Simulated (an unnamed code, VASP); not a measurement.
# V2O5 (V2O5 monolayer (from P-1)) in two plane-wave programs, part 2 of 2

Wanted: the spread between two codes on one cell, functional and k mesh. Of the first pair: The structure shown is the start of the unnamed-code relaxation below; VASP solves that cell, so the two are compared at the walk's first step.

VASP 6.6.1 and the unnamed code.

So far: The starting structure; the unnamed code: relaxation, PBEsol; VASP: single point, PBEsol, start cell, pair 1.

### Step 4. Comparison

Known differences besides the potentials themselves: the unnamed code cuts the interaction across the vacuum, VASP repeats the sheet with a dipole correction (LDIPOL); the cutoff is 420 eV in the unnamed code and 520 eV in VASP; the unnamed code makes its cores anew for this functional, VASP keeps those of its PBE data sets. Total energies have different zeros and are not compared.

Forces on 7 of the 14 atoms, those with the largest forces and the largest differences (eV/Å; atoms numbered as in POSCAR):

| atom | unnamed code x, y, z | VASP x, y, z |
| --- | --- | --- |
| V2 | 0.472, -0.004, 0.802 | 0.296, -0.016, 0.495 |
| V3 | -0.076, 0.256, 1.144 | 0.017, 0.222, 0.734 |
| V4 | 0.076, -0.256, -1.144 | -0.017, -0.222, -0.734 |
| O9 | 0.783, 0.189, 1.641 | 0.622, 0.141, 1.273 |
| O10 | -0.783, -0.189, -1.641 | -0.622, -0.141, -1.273 |
| O11 | 0.569, -0.017, -1.780 | 0.441, -0.015, -1.343 |
| O12 | -0.569, 0.017, 1.780 | -0.441, 0.015, 1.343 |

The forces differ by 180 meV/Å r.m.s., which is 35.1 % of the r.m.s. force of 0.511 eV/Å (both taken over all components). Where the cell holds vacuum, a pressure given here is an average over it and none of the material.

### Step 5. The unnamed code: relaxation, PBEsol

This run makes the geometry at which the two programs are then compared.

The structure compared here is the end of the unnamed-code relaxation.

This is the run of step 2 again, met here at its other cell.

### Step 6. VASP: single point, PBEsol, relaxed cell, pair 2

The same cell, functional, mesh and smearing now go to VASP, with its own data sets.

The input, INCAR:

```
SYSTEM = V2O5
PREC = Accurate
ENCUT = 520
EDIFF = 1E-06
NELM = 120
ISMEAR = -1
SIGMA = 0.02
LREAL = .FALSE.
ALGO = Normal
GGA = PS
NBANDS = 70
LASPH = .TRUE.
LORBIT = 11
LWAVE = .FALSE.
LCHARG = .FALSE.
ISIF = 2
LDIPOL = .TRUE.
IDIPOL = 3
DIPOL = 0.5 0.5 0.433
LVHAR = .TRUE.
GGA_COMPAT = .FALSE.
EFERMI = MIDGAP
NELMDL = -8
KPAR = 4
```

The input, POSCAR:

```
V2O5
1.0
    6.3184303028     -0.0159596192      0.0000000000
   -1.6291912162      6.2606544317      0.0000000000
    0.0000000000      0.0000000000     32.9894387721
V O
4 10
Direct
    0.0117127370      0.9995857564      0.4195352318
    0.6420577916      0.4579396722      0.4472487774
    0.5001539418      0.9125180586      0.4556231140
    0.1536165868      0.5450073700      0.4111608952
    0.7861152999      0.9198248574      0.4528186022
    0.8676552287      0.5377005712      0.4139654070
    0.2146666873      0.8472796640      0.4279751423
    0.4391038413      0.6102457646      0.4388088669
    0.9276806394      0.9678292876      0.3744726077
    0.7260898892      0.4896961410      0.4923114015
    0.4449928906      0.9066145502      0.5018793933
    0.2087776380      0.5509108784      0.3649046159
    0.1198080100      0.2715957919      0.4280206624
    0.5339625186      0.1859296366      0.4387633468
```

The input, KPOINTS:

```
Automatic mesh
0
Gamma
6 5 1
0 0 0
```

Potentials, in the order of the species: V_sv and O (PBE family, release 64).

On the command line:

```
$ mpirun -np 4 vasp_std
```

Numbers of over 12 decimals in the logs are rounded to 6 here.

Output:

```text
[banner, memory and clock lines left out]
running    4 mpi-ranks, on    1 nodes
[...]
[... a notice as in an earlier step ...]

 LDA part: xc-table for (Slater+PW92), standard interpolation
 POSCAR, INCAR and KPOINTS ok, starting setup
[...]
entering main loop
       N       E                     dE             d eps       ncg     rms          rms(c)
DAV:   1     0.113765149062E+04    0.11377E+04   -0.52452E+04  2984   0.119E+03
DAV:   2     0.600577402769E+02   -0.10776E+04   -0.10511E+04  3218   0.328E+02
DAV:   3    -0.152864579250E+03   -0.21292E+03   -0.21117E+03  2558   0.141E+02
DAV:   4    -0.161391700449E+03   -0.85271E+01   -0.84844E+01  2688   0.312E+01
[...]
DAV:  34    -0.121980523539E+03   -0.17584E-05   -0.11415E-07  1210   0.211E-03    0.129E-03
DAV:  35    -0.121980524618E+03   -0.10788E-05   -0.29099E-08  1186   0.876E-04    0.774E-04
DAV:  36    -0.121980525121E+03   -0.50377E-06    0.11526E-08  1174   0.938E-04
   1 F= -.12198053E+03 E0= -.12198053E+03  d E =0.000000E+00
```

From OUTCAR (step 6):

```text
  Total        0.7223714      0.5497935      3.2246398      0.0772071      0.1219492      0.0034482
  in kB        0.8874683      0.6754479      3.9616261      0.0948526      0.1498204      0.0042362
  external PRESSURE =       1.8415141 kB  Pullay stress =       0.0000000 kB

 POSITION                                       TOTAL-FORCE (eV/Angst)
 -----------------------------------------------------------------------------------
     -1.55451      6.25787     13.84023         0.177216      0.027862      0.449876
      3.31073      2.85676     14.75449        -0.177216     -0.027862     -0.449876
      1.67352      5.70498     15.03075         0.093315     -0.018425     -0.568535
      0.08269      3.40965     13.56397        -0.093315      0.018425      0.568535
      3.46844      5.74616     14.93823         0.000600     -0.016220      0.044562
      4.60620      3.35251     13.65649        -0.000600      0.016220     -0.044562
     -0.02402      5.30110     14.11866         0.019086     -0.006880     -0.001293
      1.78024      3.81353     14.47606        -0.019086      0.006880      0.001293
      4.28471      6.04444     12.35364        -0.163879     -0.067184     -0.509307
      3.78994      3.05423     16.24108         0.163879      0.067184      0.509307
      1.33461      5.66890     16.55672        -0.131764     -0.012253      0.598223
      0.42161      3.44573     12.03800         0.131764      0.012253     -0.598223
      0.31452      1.69846     14.12016         0.014636      0.030322      0.017150
      3.07089      1.15552     14.47456        -0.014636     -0.030322     -0.017150
 -----------------------------------------------------------------------------------
    total drift:                                0.000175     -0.000013     -0.000559

  FREE ENERGIE OF THE ION-ELECTRON SYSTEM (eV)
  ---------------------------------------------------
  free  energy   TOTEN  =      -121.9805251213 eV

  energy  without entropy=     -121.9805251213  energy(sigma->0) =     -121.98052512

[... 1 part as in an earlier step ...]

[... 2 further parts left out ...]
[key lines of the parts left out:]
E-fermi :  -6.4323
```

### Step 7. Differences

Compared:

| quantity | unnamed code | VASP | difference |
| --- | --- | --- | --- |
| gap on the k mesh (eV) | 2.295 | 2.273 | +0.022 |

Forces on 7 of the 14 atoms, those with the largest forces and the largest differences (eV/Å; atoms numbered as in POSCAR):

| atom | unnamed code x, y, z | VASP x, y, z |
| --- | --- | --- |
| V2 | 0.001, 0.000, 0.000 | -0.177, -0.028, -0.450 |
| V3 | 0.000, 0.000, 0.001 | 0.093, -0.018, -0.569 |
| V4 | 0.000, 0.000, -0.001 | -0.093, 0.018, 0.569 |
| O9 | 0.000, 0.000, 0.000 | -0.164, -0.067, -0.509 |
| O10 | 0.000, 0.000, 0.000 | 0.164, 0.067, 0.509 |
| O11 | 0.000, 0.000, 0.000 | -0.132, -0.012, 0.598 |
| O12 | 0.000, 0.000, 0.000 | 0.132, 0.012, -0.598 |

The forces differ by 243 meV/Å r.m.s., where the r.m.s. force is 0.000 eV/Å in the unnamed code and 0.243 eV/Å in VASP: the atoms lie near their places of rest in the unnamed code, so a percentage would say little (all taken over all components). A gap on the mesh is an upper bound, since the band edges may lie between its points. Where the cell holds vacuum, a pressure given here is an average over it and none of the material.

### Step 8. Results

| Quantity | Value |
| --- | --- |
| r.m.s. force difference (single point, PBEsol, start cell, pair 1) | 35 % of the r.m.s. force |
| r.m.s. force difference (single point, PBEsol, relaxed cell, pair 2) | 100 % of the r.m.s. force |

The r.m.s. force difference is 100 % of the r.m.s. force (single point, PBEsol, relaxed cell, pair 2), beyond the 3 % picked in this series as the mark of a large difference. What causes the difference of the single point, PBEsol, start cell, pair 1 pair stays open here. What causes the difference of the single point, PBEsol, relaxed cell, pair 2 pair stays open here. Such differences can come from data sets, numerical settings and the points named under the comparisons, not from the functional's error against experiment.

[Lines on the potential files, build, host, timing and source positions are cut from VASP's logs without a mark.]

[Logs are printed without paths, hosts, clocks, repeated set-up lines and the standing remarks that a program may print on its own settings, such as how far it seeks lower states.]

[Hosts, paths, dates, database ids (printed as entryN), source tags and the programs' standing remarks are cut or masked in the printed files.]

[VASP runs that did not converge can be left out without a line of their own.]
